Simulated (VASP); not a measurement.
# AlIr (Pm-3m) in VASP: notebook

Runs on AlIr. Level: PBEsol. Tasks: single point, relaxation of cell and atoms.

Program: VASP 6.6.1. These are calculated values, not measurements. Logs are shortened: lines on timing, memory, paths and dates and some standing lists are left out, and cuts for length are marked.

## 1. The cell of the first run

It takes space group Pm-3m (No. 221, cubic). Conventional cell: a = 2.989 Å, b = 2.989 Å, c = 2.989 Å, α = 90.00°, β = 90.00°, γ = 90.00°. Around Al (site symmetry m-3m) lie 8 Ir at 2.59 Å. Ir (site symmetry m-3m) has 8 Al at 2.59 Å as nearest neighbours.

The cell comes from a database or a generator and needn't be the stable form of this composition.

## 2. Single point, PBEsol (cell and atoms relaxed by PAW)

File INCAR:

```
ALGO = Normal
EDIFF = 1E-6
ENCUT = 520
GGA = PS
ISIF = 2
ISMEAR = -1
LASPH = True
LCHARG = False
LREAL = False
LWAVE = False
NBANDS = 13
NELM = 60
PREC = Accurate
SIGMA = 0.05
```

File KPOINTS:

```
k-points
0
Gamma
  16 16 16
```

File POSCAR:

```
AlIr
1.0
    2.9890950424      0.0000000000      0.0000000000
    0.0000000000      2.9890950424      0.0000000000
    0.0000000000      0.0000000000      2.9890950424
Al Ir
1 1
Direct
    0.0000000000      0.0000000000      0.0000000000
    0.5000000000      0.5000000000      0.5000000000
```

Potentials or basis: VASP PAW PBE potentials, release 64 (Al, Ir).

Launch:

```sh
$ cat potpaw_PBE.64/Al/POTCAR potpaw_PBE.64/Ir/POTCAR > POTCAR
$ mpirun -np 1 vasp_std > vasp.out
```

OUTCAR:

```text
EDIFF = 1E-6
   ENCUT = 520
   GGA = PS
   ISIF = 2
   ISMEAR = -1
   LASPH = True
   LREAL = False
   NELM = 60
   PREC = Accurate

 ion  position               nearest neighbor table
   1  0.000  0.000  0.000-   2 2.59   2 2.59   2 2.59   2 2.59   2 2.59   2 2.59   2 2.59   2 2.59

   2  0.500  0.500  0.500-   1 2.59   1 2.59   1 2.59   1 2.59   1 2.59   1 2.59   1 2.59   1 2.59

  LATTYP: Found a simple cubic cell.
 ALAT       =     2.9890950424

  Lattice vectors:

 A1 = (   2.9890950424,   0.0000000000,   0.0000000000)
 A2 = (   0.0000000000,   2.9890950424,   0.0000000000)
 A3 = (   0.0000000000,   0.0000000000,   2.9890950424)

Analysis of symmetry for initial positions (statically):
=====================================================================
 Subroutine PRICEL returns:
 Original cell was already a primitive cell.

 Routine SETGRP: Setting up the symmetry group for a
 simple cubic supercell.

 Subroutine GETGRP returns: Found 48 space group operations
 (whereof 48 operations were pure point group operations)
 out of a pool of 48 trial point group operations.

The static configuration has the point symmetry O_h .

Analysis of symmetry for dynamics (positions and initial velocities):
=====================================================================
 Subroutine PRICEL returns:
 Original cell was already a primitive cell.

 Routine SETGRP: Setting up the symmetry group for a
 simple cubic supercell.

 Subroutine GETGRP returns: Found 48 space group operations
 (whereof 48 operations were pure point group operations)
 out of a pool of 48 trial point group operations.

The dynamic configuration has the point symmetry O_h .

 Subroutine INISYM returns: Found 48 space group operations
 (whereof 48 operations are pure point group operations),
 and found     1 'primitive' translations

----------------------------------------------------------------------------------------

                                     Primitive cell

  volume of cell :      26.7066

  direct lattice vectors                    reciprocal lattice vectors
     2.989095042  0.000000000  0.000000000     0.334549416  0.000000000  0.000000000
     0.000000000  2.989095042  0.000000000     0.000000000  0.334549416  0.000000000
     0.000000000  0.000000000  2.989095042     0.000000000  0.000000000  0.334549416

  length of vectors
     2.989095042  2.989095042  2.989095042     0.334549416  0.334549416  0.334549416

  position of ions in fractional coordinates (direct lattice)
[... 84 lines left out ...]
   NFREE  =      0    steps in history (QN), initial steepest desc. (CG)
   ISIF   =      2    stress and relaxation
   ISYM   =      2    0-nonsym 1-usesym 2-fastsym
   POTIM  = 0.5000    time-step for ionic-motion
   TEBEG  =    0.0;   TEEND  =   0.0 temperature during run
   PSTRESS=    0.0 pullay stress
   NELECT =      12.0000    total number of electrons
   NUPDOWN=      -1.0000    fix difference up-down
   EMIN   =  10.00;   EMAX   =-10.00  energy-range for DOS
   EFERMI =   0.00;   METHOD = LEGACY
   ISMEAR =    -1;   SIGMA  =   0.05  broadening in eV -4-tet -1-fermi 0-gaus
   EFERMI_NEDOS =   21; number of points for ismear=-14 and -15
   IALGO  =     38    algorithm
   IMIX   =      4    mixing-type and parameters
     AMIX     =   0.40;   BMIX     =  1.00
     AMIX_MAG =   1.60;   BMIX_MAG =  1.00
  volume/ion in A,a.u.               =      13.35        90.11
  Fermi-wavevector in a.u.,A,eV,Ry     =   1.253898  2.369524 21.391897  1.572260
  Thomas-Fermi vector in A             =   2.387729
   LORBIT       =      0    0 simple, 1 ext, 2 COOP (PROOUT), +10 PAW based schemes
   GGA     = PS    functional components
   LHFCALC =     F    Hartree Fock is set to
   AEXX    =    0.0000 exact exchange contribution
   IVDW    =     0    specifies the selected vdW correction
   LEPSILON=     F    determine dielectric tensor
   LRPA    =     F    only Hartree local field effects (RPA)
 non-spin polarized calculation
  energy-cutoff  :      520.00
  volume of cell :       26.71
 maximum number of plane-waves:       739
 NGX is ok and might be reduce to    24
   NGX = 11   NGY = 11   NGZ = 11

 number of electron      12.0000000 magnetization

 Free energy of the ion-electron system (eV)
  ---------------------------------------------------
  ext. energy  EPLUGINS =         0.00000000
  ---------------------------------------------------
  free energy    TOTEN  =       -15.79994732 eV

  energy without entropy =      -15.79649910  energy(sigma->0) =      -15.79822321

 E-fermi :  10.8409     XC(G=0): -12.7573

 val. band max:       10.8228682189   @ k =   0.4375   0.4375   0.0625
 cond. band min:      10.8444249382   @ k =   0.5000   0.3750   0.0000
 fundamental gap:      0.0215567193
 Fermi energy:        10.8408863938

 k-point     1 :       0.0000    0.0000    0.0000
  band No.  band energies     occupation
      1      -1.5191      2.00000
      2       4.9233      2.00000
      3       4.9233      2.00000
      4       9.0271      2.00000
      5       9.0271      2.00000
      6       9.0271      2.00000
      7      15.1083      0.00000
      8      15.1083      0.00000
      9      15.1083      0.00000
     10      20.7306      0.00000
     11      20.7306      0.00000
     12      22.4362      0.00000
     13      29.2546      0.00000
[... 354 lines left out ...]
  band No.  band energies     occupation
      1       2.4673      2.00000
      2       3.3870      2.00000
      3       5.8963      2.00000
      4       7.0912      2.00000
      5       7.1403      2.00000
      6       8.9869      2.00000
      7      11.0785      0.01712
      8      17.0163      0.00000
      9      18.2278      0.00000
     10      20.7920      0.00000
     11      20.9742      0.00000
     12      22.1048      0.00000
     13      24.4744      0.00000

 [... further k-points ...]
[... 5 lines left out ...]
  --------------------------------------------------------------------------------------
  -------------------------------------------------------------------------------------
  Total        0.0636139      0.0636139      0.0636139     -0.0000000     -0.0000000      0.0000000
  in kB        3.8163068      3.8163068      3.8163068     -0.0000000     -0.0000000      0.0000000
  external PRESSURE =       3.8163068 kB  Pullay stress =       0.0000000 kB

 VOLUME and BASIS-vectors are now :
 -----------------------------------------------------------------------------
  energy-cutoff  :      520.00
  volume of cell :       26.71
      direct lattice vectors                 reciprocal lattice vectors
     2.989095042  0.000000000  0.000000000     0.334549416  0.000000000  0.000000000
     0.000000000  2.989095042  0.000000000     0.000000000  0.334549416  0.000000000
     0.000000000  0.000000000  2.989095042     0.000000000  0.000000000  0.334549416

 POSITION                                       TOTAL-FORCE (eV/Angst)
 -----------------------------------------------------------------------------------
      0.00000      0.00000      0.00000         0.000000      0.000000      0.000000
      1.49455      1.49455      1.49455         0.000000      0.000000      0.000000
 -----------------------------------------------------------------------------------
    total drift:                                0.000000     -0.000000     -0.000000

  FREE ENERGIE OF THE ION-ELECTRON SYSTEM (eV)
  ---------------------------------------------------
  free  energy   TOTEN  =       -15.7999473187 eV

  energy  without entropy=      -15.7964990973  energy(sigma->0) =      -15.79822321
```

Wall time 15 s (1 thread of Intel Xeon Platinum 8488C (Sapphire Rapids), shared host); peak memory 0.18 GiB.

What came out:

```
Free energy            : -15.7999 eV
Pressure               : 0.4 GPa
Band gap on the k mesh : none (metal or under the smearing width)
```

Caveat: the PAW data sets were made with another functional, which shifts forces and pressure a little. The run has no spin-orbit coupling, so splittings on Ir are missing.

## 3. Relaxation of cell and atoms, PBEsol (cell and atoms relaxed by PAW)

File INCAR:

```
SYSTEM = AlIr
PREC     = Accurate       ! precision mode
ENCUT    = 600            ! plane-wave cutoff, eV
EDIFF    = 1E-7           ! SCF threshold, eV
ISMEAR   = -1             ! smearing method
SIGMA    = 0.05           ! smearing width, eV
LREAL    = .False.        ! projectors in reciprocal space
LASPH    = .True.         ! aspherical terms in the spheres
NELM     = 100            ! most SCF steps
ALGO     = Normal         ! electronic algorithm
ISIF     = 3              ! what is computed and relaxed
LWAVE    = .False.        ! write WAVECAR
LCHARG   = .False.        ! write CHGCAR
GGA      = PS             ! functional
IBRION   = 2              ! ionic algorithm
NSW      = 100            ! ionic steps
EDIFFG   = -0.002         ! ionic threshold
```

File KPOINTS:

```
regular mesh
0
Gamma
  16 16 16
  0 0 0
```

File POSCAR:

```
AlIr
1.0
    2.9945548500      0.0000000000      0.0000000000
    0.0000000000      2.9945548500      0.0000000000
    0.0000000000      0.0000000000      2.9945548500
Al Ir
1 1
Direct
    0.0000000000      0.0000000000      0.0000000000
    0.5000000000      0.5000000000      0.5000000000
```

Potentials or basis: VASP PAW PBE potentials, release 64 (Al, Ir).

Launch:

```sh
$ cat potpaw_PBE.64/Al/POTCAR potpaw_PBE.64/Ir/POTCAR > POTCAR
$ mpirun -np 1 vasp_std > vasp.out
```

Run time: 31 s. Hardware: 1 thread of Intel Xeon Platinum 8488C (Sapphire Rapids), shared host; peak memory 0.2 GiB.

It converged, with:

```
Free energy                            : -15.8000 eV
Relaxed volume                         : 13.38 Å³/atom
Relaxed cell                           : a = 2.991 Å, b = 2.991 Å, c = 2.991 Å, α = 90.00°, β = 90.00°, γ = 90.00°
Space group after relaxing (to 0.05 Å) : Pm-3m (No. 221)
Energy gained by relaxing              : 0.2 meV/atom
Ionic steps                            : 3
Pressure after relaxing                : 0.0 GPa
Band gap on the k mesh                 : none (metal or under the smearing width)
```

The path:
```csv
step,energy change (eV),largest force (eV/Å),pressure (GPa),volume (Å³)
1,0.0000,0.0000,-0.94,26.85
2,0.0009,0.0000,1.92,26.55
3,-0.0003,0.0000,0.01,26.75
```

Final structure:
```cif
data_structure
_symmetry_space_group_name_H-M 'P 1'
_symmetry_Int_Tables_number 1
_cell_length_a 2.9907
_cell_length_b 2.9907
_cell_length_c 2.9907
_cell_angle_alpha 90.000
_cell_angle_beta 90.000
_cell_angle_gamma 90.000
_cell_volume 26.75
loop_
_atom_site_label
_atom_site_type_symbol
_atom_site_fract_x
_atom_site_fract_y
_atom_site_fract_z
_atom_site_occupancy
Al1 Al 0.00000 0.00000 0.00000 1
Ir1 Ir 0.50000 0.50000 0.50000 1
```

Levels at points of the mesh, in eV from the Fermi level:
| k point | band 2 | band 3 | band 4 | band 5 | band 6 | band 7 | band 8 | band 9 | band 10 |
| --- | --- | --- | --- | --- | --- | --- | --- | --- | --- |
| (0.00, 0.00, 0.00) | -5.90 | -5.90 | -1.81 | -1.81 | -1.81 | 4.26 | 4.26 | 4.26 | 9.88 |
| (0.50, 0.00, 0.00) | -7.33 | -5.11 | -3.75 | -3.75 | -1.53 | 0.23 | 5.93 | 9.14 | 9.14 |
| (0.50, 0.50, 0.00) | -5.79 | -3.30 | -3.30 | -3.29 | -3.29 | -0.27 | 2.21 | 5.17 | 9.10 |
| (0.50, 0.50, 0.50) | -6.81 | -6.81 | -0.16 | -0.16 | 1.07 | 1.97 | 1.97 | 1.97 | 6.50 |

Caveat: the PAW data sets were made with another functional, which shifts forces and pressure a little.
